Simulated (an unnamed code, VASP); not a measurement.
# Cross-check of Cu2BrCl between VASP and the unnamed code, part 2 of 2

Aim: how closely do two programs agree when they are given the same cell, functional and k mesh? The cell is taken from a series of runs on this material, whose earlier steps may have relaxed, scaled, displaced or heated it; both programs get it as it stands.

VASP 6.6.1 and the unnamed code.

So far. Step 2 (unnamed code: single point, LDA, pair 1): The run ends at a pressure of 0.84 GPa, with forces up to 0.15 eV/Å. Step 5 (VASP: single point, LDA, pair 2): The run ends at a pressure of 1.96 GPa, with forces up to 0.43 eV/Å.

## 6. The unnamed code: single point, LDA, pair 2

Level of this step: the unnamed code beside VASP: Kohn-Sham DFT, plane waves, LDA (unnamed code).

The same cell, functional (in two slightly different forms), mesh and smearing now go to the unnamed code, which takes its cutoff from its data sets.

The cell is taken from a series of runs on this material, whose earlier steps may have relaxed, scaled, displaced or heated it; both programs get it as it stands.

input.yaml reads:

```yaml
crystal:
  lattice:
    - [1.7976886131, 1.0378960047, 5.7904915408]
    - [-1.7976886131, 1.0378960047, 5.7904915408]
    - [0.0, -2.0757920093, 5.7904915408]
  atoms:
    - { symbol: Cu, position: [0.2377904564, 0.2485923849, 0.2485923849] }
    - { symbol: Cu, position: [0.7478069722, 0.7586089007, 0.7586089007] }
    - { symbol: Br, position: [-0.0341414977, 0.0170707489, 0.0170707489] }
    - { symbol: Cl, position: [0.6027720178, 0.4486139911, 0.4486139911] }
kpoints:
  mp_grid: { grid: [9, 9, 9] }
hamiltonian:
  xc: lda
scf:
  occupations: { method: gaussian, width: 0.02 }
output:
  forces: true
  stress: true
  eigenvalues: true
```

Started as:

```
> dft run input.yaml --threads 4 --pin off --max-ram 7168MiB --backend cpu --events-out ev --progress --plain --runs-dir out
```

Numbers of over 12 decimals in the logs are rounded to 6 here.

The log of the run:

```text
[...]
Crystal: 4 atoms, lattice volume = 64.824 Å³
Basis set: ecut = 420 eV, 1237 PW (Γ), FFT grids on a1−a3, a2−a3, a3
Bands: 32, of which v1, the nominal top of the filled ones, is band 26 counted from 1 (25 counted from 0)
Symmetry: 2 space group operations
[...]
k-points: 205 of 729 (time reversal used)
[...]
k-point 0: bands = [... 22 lower, 9.0112, 9.2001, 10.4090, 10.7775, 11.5034, 13.6472, 16.5451, 16.7479, ... 1 higher]
  k-point 1: bands = [... 22 lower, 9.0985, 9.2540, 10.1902, 10.5599, 12.1244, 14.3516, 15.7287, 17.0522, ... 1 higher]
  k-point 2: bands = [... 22 lower, 9.2650, 9.4836, 9.6543, 10.4013, 13.4748, 14.3092, 16.1122, 17.2253, ... 1 higher]
  k-point 204: bands = [... 22 lower, 9.3178, 9.5721, 9.7599, 10.1060, 12.5973, 13.7343, 15.7114, 17.5841, ... 1 higher]
[key lines of the parts left out:]
SCF converged after 9 iterations
Free energy (F): -16849.919766 eV
Fermi energy:    11.140423 eV
P = ⅓ Tr σ = 1.8705 GPa (18.705 kbar)
```

Elapsed: 25 s, on 4 threads of Arm Neoverse N1, shared host.

The run ends at a pressure of 1.87 GPa, with forces up to 0.42 eV/Å.

## 7. Comparison

What differs besides the data sets and the points named for the pairs above, as far as they apply: the data sets hold 52 valence electrons in the unnamed code (on its default PAW (the set named soft_2) files) and 36 in VASP. Total energies have different zeros and are not compared.

The two programs side by side:

```tsv
quantity	unnamed code	VASP	difference
pressure (GPa)	1.87	1.96	-0.09
gap on the k mesh (eV)	0.726	0.761	-0.035
```

Forces (eV/Å; atoms numbered as in POSCAR):

```tsv
atom	unnamed code x, y, z	VASP x, y, z
Cu1	0.276, 0.159, 0.266	0.284, 0.164, 0.278
Cu2	-0.067, -0.039, -0.035	-0.065, -0.037, -0.047
Br3	-0.068, -0.040, -0.056	-0.058, -0.034, -0.055
Cl4	-0.140, -0.081, -0.175	-0.161, -0.093, -0.177
```

The forces differ by 9.5 meV/Å r.m.s., which is 6.4 % of the r.m.s. force of 0.149 eV/Å (both taken over all components). A gap on the mesh is an upper bound, since the band edges may lie between its points.

## 8. VASP: single point, LDA, pair 3

With cell and atoms fixed, the geometry can't cause a difference; cores, projectors, grids and the points listed under the comparison can.

INCAR reads:

```
SYSTEM = Cu2BrCl
PREC = Accurate
ENCUT = 600
EDIFF = 1E-06
NELM = 120
ISMEAR = 0
SIGMA = 0.02
LREAL = .FALSE.
ALGO = Normal
GGA = PW92
NBANDS = 24
LASPH = .TRUE.
LORBIT = 11
LWAVE = .FALSE.
LCHARG = .FALSE.
ISIF = 2
GGA_COMPAT = .FALSE.
EFERMI = MIDGAP
KPAR = 2
```

POSCAR reads:

```
Cu2BrCl
1.0
    1.7976886131      1.0378960047      5.7904915408
   -1.7976886131      1.0378960047      5.7904915408
    0.0000000000     -2.0757920093      5.7904915408
Cu Br Cl
2 1 1
Direct
    0.2348649341      0.2500551461      0.2500551461
    0.7448814499      0.7600716619      0.7600716619
    0.9519885189      0.0240057406      0.0240057406
    0.6445231500      0.4277384250      0.4277384250
```

KPOINTS reads:

```
Automatic mesh
0
Gamma
9 9 9
0 0 0
```

PAW data sets: Cu, Br and Cl (LDA family, release 64).

Started as:

```
> mpirun -np 2 vasp_std
```

The log of the run:

```text
[... set-up lines as in an earlier step ...]
 entering main loop
       N       E                     dE             d eps       ncg     rms          rms(c)
DAV:   1     0.299206264221E+03    0.29921E+03   -0.17992E+04  9888   0.224E+03
DAV:   2     0.210154365667E+02   -0.27819E+03   -0.26744E+03  9920   0.398E+02
DAV:   3    -0.135233530175E+02   -0.34539E+02   -0.33636E+02 13880   0.153E+02
DAV:   4    -0.149173971649E+02   -0.13940E+01   -0.13910E+01 12336   0.297E+01
[...]
DAV:  12    -0.144205808620E+02    0.13747E-04   -0.30814E-04 15904   0.579E-01    0.237E-02
DAV:  13    -0.144205788351E+02    0.20269E-05   -0.61628E-05 15504   0.337E-01    0.259E-02
DAV:  14    -0.144205783367E+02    0.49843E-06   -0.48919E-06 10312   0.265E-02
   1 F= -.14420578E+02 E0= -.14420578E+02  d E =0.000000E+00
```

Hardware: 2 MPI ranks of Intel Xeon at 2.80GHz (Skylake/Cascade Lake), shared host.

OUTCAR, selected parts (step 8):

```text
  Total        1.5650595      1.1541743      2.0353230      0.3558370      0.1510924      0.2616997
  in kB       38.6817804     28.5264020     50.3047423      8.7948157      3.7343766      6.4681303
  external PRESSURE =      39.1709749 kB  Pullay stress =       0.0000000 kB

 POSITION                                       TOTAL-FORCE (eV/Angst)
 -----------------------------------------------------------------------------------
     -0.02731     -0.01577      4.25587         0.723715      0.417837      0.727324
     -0.02731     -0.01577     13.11561        -0.070816     -0.040886     -0.057473
      1.66822      0.96315      5.79049        -0.020453     -0.011808     -0.128623
      0.38971      0.22500      8.68574        -0.632446     -0.365143     -0.541227
 -----------------------------------------------------------------------------------
    total drift:                               -0.000659     -0.000381     -0.000395

  FREE ENERGIE OF THE ION-ELECTRON SYSTEM (eV)
  ---------------------------------------------------
  free  energy   TOTEN  =       -14.4205783367 eV

  energy  without entropy=      -14.4205783367  energy(sigma->0) =      -14.42057834

[... 2 parts as in an earlier step ...]

[... 1 further part left out ...]
[key lines of the parts left out:]
E-fermi :   6.6433
```

The run ends at a pressure of 3.92 GPa, with forces up to 1.1 eV/Å.

## 9. The unnamed code: single point, LDA, pair 3

The same cell, functional (in two slightly different forms), mesh and smearing now go to the unnamed code, which takes its cutoff from its data sets.

The cell is taken from a series of runs on this material, whose earlier steps may have relaxed, scaled, displaced or heated it; both programs get it as it stands.

input.yaml, the sections that differ from step 6:

```yaml
crystal:
  lattice:
    - [1.7976886131, 1.0378960047, 5.7904915408]
    - [-1.7976886131, 1.0378960047, 5.7904915408]
    - [0.0, -2.0757920093, 5.7904915408]
  atoms:
    - { symbol: Cu, position: [0.2348649341, 0.2500551461, 0.2500551461] }
    - { symbol: Cu, position: [0.7448814499, 0.7600716619, 0.7600716619] }
    - { symbol: Br, position: [-0.0480114811, 0.0240057406, 0.0240057406] }
    - { symbol: Cl, position: [0.64452315, 0.427738425, 0.427738425] }
# kpoints, hamiltonian, scf, output: as in step 6
```

Started as:

```
> dft run input.yaml --threads 4 --pin off --max-ram 7168MiB --backend cpu --events-out ev --progress --plain --runs-dir out
```

The log of the run:

```text
[...]
Crystal: 4 atoms, lattice volume = 64.824 Å³
Basis set: ecut = 420 eV, 1237 PW (Γ), FFT grids on a1−a3, a2−a3, a3
Bands: 32, of which v1, the nominal top of the filled ones, is band 26 counted from 1 (25 counted from 0)
Symmetry: 2 space group operations
[...]
k-points: 205 of 729 (time reversal used)
[...]
k-point 0: bands = [... 22 lower, 8.9599, 9.2032, 10.1958, 10.7496, 11.6564, 13.7293, 16.7261, 17.0867, ... 1 higher]
  k-point 1: bands = [... 22 lower, 9.0942, 9.2794, 10.0618, 10.5220, 12.2480, 14.4353, 15.8641, 17.2813, ... 1 higher]
  k-point 2: bands = [... 22 lower, 9.2536, 9.4194, 9.6064, 10.4322, 13.5164, 14.4574, 16.0244, 17.0320, ... 1 higher]
  k-point 204: bands = [... 22 lower, 9.2553, 9.5055, 9.7320, 10.0945, 12.4958, 13.6292, 15.5183, 17.7643, ... 1 higher]
[key lines of the parts left out:]
SCF converged after 9 iterations
Free energy (F): -16849.865975 eV
Fermi energy:    11.219069 eV
P = ⅓ Tr σ = 3.9239 GPa (39.239 kbar)
```

Run time: 22 s. Hardware: 4 threads of Arm Neoverse N1, shared host.

The run ends at a pressure of 3.92 GPa, with forces up to 1.1 eV/Å.

## 10. Differences

What differs besides the data sets and the points named for the pairs above, as far as they apply: the data sets hold 52 valence electrons in the unnamed code (on its default PAW (the set named soft_2) files) and 36 in VASP. Total energies have different zeros and are not compared.

The two programs side by side:

```tsv
quantity	unnamed code	VASP	difference
pressure (GPa)	3.92	3.92	+0.01
gap on the k mesh (eV)	0.875	0.911	-0.036
```

Forces (eV/Å; atoms numbered as in POSCAR):

```tsv
atom	unnamed code x, y, z	VASP x, y, z
Cu1	0.712, 0.411, 0.710	0.724, 0.418, 0.727
Cu2	-0.073, -0.042, -0.043	-0.071, -0.041, -0.057
Br3	-0.032, -0.019, -0.130	-0.020, -0.012, -0.129
Cl4	-0.606, -0.350, -0.537	-0.632, -0.365, -0.541
```

The forces differ by 12 meV/Å r.m.s., which is 3.0 % of the r.m.s. force of 0.416 eV/Å (both taken over all components). A gap on the mesh is an upper bound, since the band edges may lie between its points.

## 11. Outcome

```
r.m.s. force difference (single point, LDA, pair 1) : 7.4 meV/Å
r.m.s. force difference (single point, LDA, pair 2) : 9.5 meV/Å
r.m.s. force difference (single point, LDA, pair 3) : 3.0 % of the r.m.s. force
```

What this shows: The r.m.s. force difference is 3.0 % of the r.m.s. force (single point, LDA, pair 3), at about the 3 % picked in this series as the mark of a large difference. The data sets hold unlike numbers of valence electrons (52 in the unnamed code and 36 in VASP), so part of the differences may come from the potentials. 6 further pairs of this series are not shown here. Such differences can come from data sets, numerical settings and the points named under the comparisons, not from the functional's error against experiment.

[Lines on the potential files, build, host, timing and source positions are cut from VASP's logs without a mark.]

[Logs are printed without paths, hosts, clocks, repeated set-up lines and the standing remarks that a program may print on its own settings, such as how far it seeks lower states.]

[Hosts, paths, dates, database ids (printed as entryN), source tags and the programs' standing remarks are cut or masked in the printed files.]

[VASP runs that did not converge can be left out without a line of their own.]
